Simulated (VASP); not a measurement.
# Lattice of BaSn5 across functionals and dispersion corrections, part 3 of 3

Aim: relax BaSn5 with several functionals and dispersion schemes, and compare the cells. LASPH is on for some levels and off for others; the table marks which. The start is a computed cell from the Materials Project.

VASP 6.6.1, plane waves and PAW; the level of theory is named at each step.

Still holding for the runs below: The k-mesh is coarse for a metal.

So far. Step 3 (Relaxation with PBEsol): It ends at 28.75 Å³/atom, -6.2 % from the start, with 0.02 GPa left. The conventional cell has a = 5.339 and c = 6.988 Å. Step 4 (Relaxation with r2SCAN): It ends at 30.15 Å³/atom, -1.6 % from the start, with -0.01 GPa left. The conventional cell has a = 5.387 and c = 7.197 Å.

**5. Relaxation with r2SCAN + rVV10**

This step: r2SCAN with rVV10; plane waves and PAW (Ba_sv, Sn_d) (VASP 6.6.1).

LUSE_VDW switches on a nonlocal correlation term for dispersion.

Input file INCAR:

```
SYSTEM = BaSn5
PREC = Accurate
ENCUT = 520
EDIFF = 1E-06
NELM = 100
ISMEAR = -1
SIGMA = 0.05
LREAL = .FALSE.
ALGO = Normal
METAGGA = R2SCAN
LUSE_VDW = .TRUE.
IVDW_NL = 2
BPARAM = 11.95
CPARAM = 0.0093
LASPH = .TRUE.
NBANDS = 49
LORBIT = 11
LWAVE = .FALSE.
LCHARG = .FALSE.
KPAR = 4
IBRION = 2
NSW = 60
ISIF = 3
EDIFFG = -0.01
```

Input file POSCAR:

```
BaSn5
1.0
    5.3873463238      0.0000000000      0.0000000000
   -2.6936731619      4.6655787754      0.0000000000
    0.0000000000      0.0000000000      7.3130572600
Ba Sn
1 5
Direct
    0.0000000000      0.0000000000      0.5000000000
    0.6666666700      0.3333333300      0.7959949600
    0.0000000000      0.0000000000      0.0000000000
    0.6666666700      0.3333333300      0.2040050400
    0.3333333300      0.6666666700      0.2040050400
    0.3333333300      0.6666666700      0.7959949600
```

Input file KPOINTS:

```
Automatic mesh
0
Gamma
5 5 3
0 0 0
```

PAW data sets: Ba_sv and Sn_d (PBE family, release 64).

Launch:

```console
$ mpirun -np 4 vasp_std
```

The program printed:

```text
[banner, memory and clock lines left out]
running    4 mpi-ranks, on    1 nodes
[...]
|                                                                             |
|               ----> ADVICE to this user running VASP <----                  |
|                                                                             |
|     You have switched on vdW-DFT.                                           |
|     This routine was written and supplied by Jiri Klimes. We recommend      |
|     that you carefully read and cite the following publications:            |
|       J. Klimes, D.R. Bowler, A. Michelides                                 |
|          J. Phys.: Cond Matt. 22 022201 (2010)                              |
|       J. Klimes, D.R. Bowler, A. Michelides                                 |
|          Phys. Rev. B. 83, 195131 (2011)                                    |
|     and references therein.                                                 |
|                                                                             |

[...]
Total rVV10 correction in eV:      2.0021890    83.6156834
Total rVV10 correction in eV:      2.0021890    83.6156834
Total rVV10 correction in eV:      2.0021864    83.6156834
Total rVV10 correction in eV:      2.0021864    83.6156834
Total rVV10 correction in eV:      2.0021864    83.6156834
Total rVV10 correction in eV:      2.0021864    83.6156834
   1 F= -.14961117E+03 E0= -.14959888E+03  d E =-.149611E+03
[... from here on, the cycles between the ionic steps are left out ...]
   2 F= -.14962947E+03 E0= -.14961820E+03  d E =-.182984E-01
   3 F= -.14962955E+03 E0= -.14961821E+03  d E =-.183780E-01
   4 F= -.14963527E+03 E0= -.14962411E+03  d E =-.571877E-02
   5 F= -.14964067E+03 E0= -.14962973E+03  d E =-.111236E-01
   6 F= -.14964526E+03 E0= -.14963486E+03  d E =-.458451E-02
   7 F= -.14964578E+03 E0= -.14963578E+03  d E =-.511371E-02
   8 F= -.14964578E+03 E0= -.14963575E+03  d E =-.511379E-02
   9 F= -.14964590E+03 E0= -.14963595E+03  d E =-.116110E-03
  10 F= -.14964590E+03 E0= -.14963594E+03  d E =-.119270E-03
  11 F= -.14964595E+03 E0= -.14963601E+03  d E =-.496829E-04
 trial-energy change:   -0.000050  1 .order   -0.000050   -0.000123    0.000022
 step:   1.1494(harm=  1.1494)  dis= 0.00163  next Energy=  -149.645956 (dE=-0.521E-04)
 reached required accuracy - stopping structural energy minimisation
```

Elapsed: 38 min, on 4 MPI ranks of Intel Xeon Platinum 8488C (Sapphire Rapids), shared host; peak memory 2.6 GiB; 2.5 h of CPU time.

From OUTCAR (step 5):

```text
  Total        0.0128562      0.0128562     -0.0236194      0.0000000      0.0000000      0.0000000
  in kB        0.1160809      0.1160809     -0.2132632      0.0000000      0.0000000      0.0000000
  external PRESSURE =       0.0062995 kB  Pullay stress =       0.0000000 kB

 POSITION                                       TOTAL-FORCE (eV/Angst)
 -----------------------------------------------------------------------------------
      2.68140      4.64432      3.56221        -0.000000     -0.000000      0.000000
      2.68140      1.54811      5.62182        -0.000000      0.000000      0.002194
      2.68140      4.64432      7.12443        -0.000000     -0.000000      0.000000
      2.68140      1.54811      1.50260         0.000000     -0.000000     -0.002194
     -0.00000      3.09621      1.50260         0.000000     -0.000000     -0.002194
     -0.00000      3.09621      5.62182        -0.000000      0.000000      0.002194
 -----------------------------------------------------------------------------------
    total drift:                               -0.000000      0.000000      0.000000

  FREE ENERGIE OF THE ION-ELECTRON SYSTEM (eV)
  ---------------------------------------------------
  free  energy   TOTEN  =      -149.6459534013 eV

  energy  without entropy=     -149.6260716412  energy(sigma->0) =     -149.63601252

[... 2 parts as in an earlier step ...]

[... 2 further parts left out ...]
[key lines of the parts left out:]
E-fermi :   7.0017
```

Step by step:

```
step  energy less that of the first step (eV)  largest force (eV/Å)  pressure (GPa)  volume (Å³)
   1                                   0.0000                0.1237           -1.06       183.81
   2                                  -0.0183                0.1825            0.22       178.50
   3                                  -0.0184                0.1801            0.13       178.82
   4                                  -0.0241                0.1143            0.08       178.52
   5                                  -0.0295                0.0107            0.04       177.88
   6                                  -0.0341                0.0082           -0.03       177.85
   7                                  -0.0346                0.0169           -0.06       177.83
   8                                  -0.0346                0.0166           -0.07       177.83
   9                                  -0.0347                0.0131            0.04       177.37
  10                                  -0.0347                0.0148            0.03       177.44
  11                                  -0.0348                0.0022            0.00       177.44
```

```
conventional cell, symmetrised  before  after  change
                         a (Å)   5.387  5.363  -0.5 %
                         b (Å)   5.387  5.363  -0.5 %
                         c (Å)   7.313  7.124  -2.6 %
              volume (Å³/atom)   30.64  29.57  -3.5 %
```

The atoms that moved most (Å, as changes of fractional coordinates times the final cell):

```
atom     dx     dy      dz  length
 Sn2  0.000  0.000  -0.049   0.049
 Sn4  0.000  0.000   0.049   0.049
 Sn5  0.000  0.000   0.049   0.049
 Sn6  0.000  0.000  -0.049   0.049
```

The relaxed structure:

```
Ba Sn
1.0
     5.36279    0.00000    0.00000
    -2.68140    4.64432    0.00000
     0.00000    0.00000    7.12443
Ba Sn
1 5
Direct
  0.00000 0.00000 0.50000
  0.66667 0.33333 0.78909
  0.00000 0.00000 0.00000
  0.66667 0.33333 0.21091
  0.33333 0.66667 0.21091
  0.33333 0.66667 0.78909
```

It ends at 29.57 Å³/atom, -3.5 % from the start, with 0.00 GPa left. The conventional cell has a = 5.363 and c = 7.124 Å. Against plain r2SCAN, the dispersion term moves a by -0.5 % and c by -1.0 %.

**6. Relaxation with rev-vdW-DF2**

This step: rev-vdW-DF2; plane waves and PAW (Ba_sv, Sn_d) (VASP 6.6.1).

rev-vdW-DF2 revises the exchange of vdW-DF2 for solids.

INCAR, as its differences from that of step 5:

```diff
@@ -9,7 +9,8 @@
 ALGO = Normal
-METAGGA = R2SCAN
+GGA = MK
+AGGAC = 0
 LUSE_VDW = .TRUE.
-IVDW_NL = 2
-BPARAM = 11.95
-CPARAM = 0.0093
+PARAM1 = 0.1234
+PARAM2 = 0.711357
+ZAB_VDW = -1.8867
 LASPH = .TRUE.
```

POSCAR is that of step 5.

KPOINTS is that of step 5.

Launch:

```console
$ mpirun -np 4 vasp_std
```

The program printed:

```text
[banner, memory and clock lines left out]
running    4 mpi-ranks, on    1 nodes
[...]
[... a notice as in an earlier step ...]

 [... a notice as in an earlier step ...]

 LDA part: xc-table for (Slater+PW92), standard interpolation
 POSCAR, INCAR and KPOINTS ok, starting setup
[...]
entering main loop
       N       E                     dE             d eps       ncg     rms          rms(c)
DAV:   1     0.935615704834E+03    0.93562E+03   -0.38217E+04  1004   0.233E+03
DAV:   2     0.137104144390E+03   -0.79851E+03   -0.77685E+03   980   0.640E+02
DAV:   3     0.191818736469E+01   -0.13519E+03   -0.13127E+03  1171   0.221E+02
DAV:   4    -0.659907686132E+01   -0.85173E+01   -0.84085E+01  1230   0.573E+01
[...]
DAV:  11    -0.690944517258E+01   -0.11841E-04   -0.45794E-05  1352   0.543E-02    0.707E-03
DAV:  12    -0.690944591766E+01   -0.74508E-06   -0.11541E-05  1284   0.401E-02    0.346E-03
DAV:  13    -0.690944602341E+01   -0.10575E-06   -0.93377E-07   722   0.190E-02
   1 F= -.69094460E+01 E0= -.68952276E+01  d E =-.690945E+01
[... from here on, the cycles between the ionic steps are left out ...]
   2 F= -.69277233E+01 E0= -.69143324E+01  d E =-.182773E-01
   3 F= -.69619551E+01 E0= -.69510166E+01  d E =-.525091E-01
   4 F= -.69256063E+01 E0= -.69182326E+01  d E =-.161603E-01
   5 F= -.69661492E+01 E0= -.69562626E+01  d E =-.567032E-01
   6 F= -.69753048E+01 E0= -.69658434E+01  d E =-.915556E-02
   7 F= -.69754270E+01 E0= -.69659421E+01  d E =-.927780E-02
   8 F= -.69757194E+01 E0= -.69663296E+01  d E =-.292338E-03
 trial-energy change:   -0.000292  1 .order   -0.000283   -0.000498   -0.000068
 step:   1.2934(harm=  1.3175)  dis= 0.00108  next Energy=    -6.975724 (dE=-0.297E-03)
 reached required accuracy - stopping structural energy minimisation
```

Wall time 23 min (4 MPI ranks); peak memory 3 GiB.

OUTCAR, selected parts (step 6):

```text
  Total       -0.0349274     -0.0349274     -0.0400724      0.0000000     -0.0000000      0.0000000
  in kB       -0.3128411     -0.3128411     -0.3589241      0.0000000     -0.0000000      0.0000000
  external PRESSURE =      -0.3282021 kB  Pullay stress =       0.0000000 kB

 POSITION                                       TOTAL-FORCE (eV/Angst)
 -----------------------------------------------------------------------------------
      5.41480     -0.00000      3.52231         0.000000      0.000000      0.000000
      2.70740      1.56312      5.52017         0.000000      0.000000     -0.004561
      5.41480     -0.00000      7.04462         0.000000      0.000000      0.000000
      2.70740      1.56312      1.52445        -0.000000     -0.000000      0.004561
     -0.00000      3.12624      1.52445        -0.000000     -0.000000      0.004561
     -0.00000      3.12624      5.52017         0.000000      0.000000     -0.004561
 -----------------------------------------------------------------------------------
    total drift:                                0.000000     -0.000000      0.000000

  FREE ENERGIE OF THE ION-ELECTRON SYSTEM (eV)
  ---------------------------------------------------
  free  energy   TOTEN  =        -6.9757193721 eV

  energy  without entropy=       -6.9569398788  energy(sigma->0) =       -6.96632963

[... 2 parts as in an earlier step ...]

[... 2 further parts left out ...]
[key lines of the parts left out:]
E-fermi :   6.7480
```

It ends at 29.81 Å³/atom, -2.7 % from the start, with -0.03 GPa left. The conventional cell has a = 5.415 and c = 7.045 Å.

**7. Relaxation with AM05**

This step: AM05; plane waves and PAW (Ba_sv, Sn_d) (VASP 6.6.1).

AM05 is built from the electron gas and the surface model, and does well on lattice constants.

INCAR, as its differences from that of step 6:

```diff
@@ -9,9 +9,3 @@
 ALGO = Normal
-GGA = MK
-AGGAC = 0
-LUSE_VDW = .TRUE.
-PARAM1 = 0.1234
-PARAM2 = 0.711357
-ZAB_VDW = -1.8867
-LASPH = .TRUE.
+GGA = AM
 NBANDS = 49
```

POSCAR is that of step 6.

KPOINTS is that of step 6.

Launch:

```console
$ mpirun -np 4 vasp_std
```

The program printed:

```text
[... set-up lines as in an earlier step ...]
 entering main loop
       N       E                     dE             d eps       ncg     rms          rms(c)
DAV:   1     0.913217417417E+03    0.91322E+03   -0.38169E+04  1012   0.233E+03
DAV:   2     0.118326556398E+03   -0.79489E+03   -0.77251E+03   980   0.639E+02
DAV:   3    -0.151842686216E+02   -0.13351E+03   -0.12968E+03  1179   0.220E+02
DAV:   4    -0.234438424560E+02   -0.82596E+01   -0.81679E+01  1246   0.569E+01
[...]
DAV:  10    -0.236912440920E+02   -0.34885E-04   -0.14108E-04  1254   0.114E-01    0.134E-02
DAV:  11    -0.236912462418E+02   -0.21498E-05   -0.13662E-05  1135   0.389E-02    0.434E-03
DAV:  12    -0.236912461552E+02    0.86586E-07   -0.16924E-06   732   0.112E-02
   1 F= -.23691246E+02 E0= -.23677332E+02  d E =-.236912E+02
[... from here on, the cycles between the ionic steps are left out ...]
   2 F= -.23737461E+02 E0= -.23724354E+02  d E =-.462144E-01
   3 F= -.23737564E+02 E0= -.23724425E+02  d E =-.463181E-01
   4 F= -.23749363E+02 E0= -.23736694E+02  d E =-.117982E-01
   5 F= -.23762600E+02 E0= -.23751133E+02  d E =-.250361E-01
   6 F= -.23772620E+02 E0= -.23762036E+02  d E =-.100201E-01
   7 F= -.23775040E+02 E0= -.23765247E+02  d E =-.124394E-01
   8 F= -.23775357E+02 E0= -.23765735E+02  d E =-.317065E-03
   9 F= -.23775326E+02 E0= -.23765739E+02  d E =-.285909E-03
  10 F= -.23775350E+02 E0= -.23765741E+02  d E =-.310754E-03
  11 F= -.23775353E+02 E0= -.23765739E+02  d E =-.313634E-03
  12 F= -.23775467E+02 E0= -.23765917E+02  d E =-.113245E-03
 trial-energy change:   -0.000113  1 .order   -0.000118   -0.000273    0.000037
 step:   1.1593(harm=  1.1724)  dis= 0.00251  next Energy=   -23.775469 (dE=-0.116E-03)
 reached required accuracy - stopping structural energy minimisation
```

It took 5.4 min on 4 MPI ranks; peak memory 1.3 GiB; 21 min of CPU time.

OUTCAR, selected parts (step 7):

```text
  Total        0.0475412      0.0475412      0.0024406      0.0000000      0.0000000      0.0000000
  in kB        0.4404830      0.4404830      0.0226127      0.0000000      0.0000000      0.0000000
  external PRESSURE =       0.3011929 kB  Pullay stress =       0.0000000 kB

 POSITION                                       TOTAL-FORCE (eV/Angst)
 -----------------------------------------------------------------------------------
      0.00000     -0.00000      3.50586         0.000000     -0.000000      0.000000
      2.66820      1.54049      5.50452         0.000000     -0.000000      0.001494
      0.00000     -0.00000      7.01173         0.000000     -0.000000      0.000000
      2.66820      1.54049      1.50721        -0.000000      0.000000     -0.001494
     -0.00000      3.08097      1.50721        -0.000000      0.000000     -0.001494
     -0.00000      3.08097      5.50452         0.000000     -0.000000      0.001494
 -----------------------------------------------------------------------------------
    total drift:                                0.000000     -0.000000     -0.000000

  FREE ENERGIE OF THE ION-ELECTRON SYSTEM (eV)
  ---------------------------------------------------
  free  energy   TOTEN  =       -23.7754666226 eV

  energy  without entropy=      -23.7563667334  energy(sigma->0) =      -23.76591668

[... 2 parts as in an earlier step ...]

[... 2 further parts left out ...]
[key lines of the parts left out:]
E-fermi :   7.1554
```

It ends at 28.82 Å³/atom, -5.9 % from the start, with 0.03 GPa left. The conventional cell has a = 5.336 and c = 7.012 Å.

**8. The cells as a table**

This step: relaxed cells at several levels; plane waves and PAW (VASP 6.6.1).

No new run; the numbers come from the runs before.

Lengths are those of the conventional cell; cost is the wall time of each run, as given at its step, times its ranks, without the set-up around it; LASPH differs between rows, which moves results and costs too. Results by level, by row:

```
         level  volume (Å³/atom)  change from the start (%)  a (Å)  c (Å)  cost (core minutes)  LASPH
           LDA             27.92                       -8.9  5.296  6.898                 14.9    off
        PBEsol             28.75                       -6.2  5.339  6.988                   17    off
        r2SCAN             30.15                       -1.6  5.387  7.197                 43.2     on
r2SCAN + rVV10             29.57                       -3.5  5.363  7.124                  153     on
   rev-vdW-DF2             29.81                       -2.7  5.415  7.045                   93     on
          AM05             28.82                       -5.9  5.336  7.012                 21.5    off
```

**9. Summary of results**

```
volume, LDA            : 27.92 Å³/atom
volume, PBEsol         : 28.75 Å³/atom
volume, r2SCAN         : 30.15 Å³/atom
volume, r2SCAN + rVV10 : 29.57 Å³/atom
volume, rev-vdW-DF2    : 29.81 Å³/atom
volume, AM05           : 28.82 Å³/atom
```

In words: For BaSn5 the levels give volumes between 27.92 Å³/atom (LDA) and 30.15 Å³/atom (r2SCAN), a spread of 8.0 %, while the cost of the finished runs spans a factor of 10. The costs hold the number of ionic steps as well as the price of the functional. Adding rVV10 to r2SCAN changes the volume by -1.9 % (a by -0.5 % and c by -1.0 %). Within 0.02 Å all end in space group P6/mmm; the runs can't lower the symmetry of the start. The k-sampling is coarse for a metal, so the Fermi level, pressures and the shape of the cell carry errors. LASPH is on for some levels and off for others, so differences between them are not the functional's alone. Each is a single relaxation on the plane waves of the start cell, so larger changes of volume carry a basis-set error that was not tested here. Zero-point and thermal expansion are not included.

[Lines on the potential files, build, host, timing and source positions are cut from VASP's logs without a mark.]

[Logs are printed without paths, hosts, clocks, repeated set-up lines and the standing remarks that a program may print on its own settings, such as how far it seeks lower states.]

[Hosts, paths, dates, database ids (printed as entryN), source tags and the programs' standing remarks are cut or masked in the printed files.]

[A measured line is paired with the nearest computed mode of its activity, which favours agreement.]

[In band tables of VASP the shares of atoms and orbitals are scaled to a sum of 1 inside the atoms' spheres.]
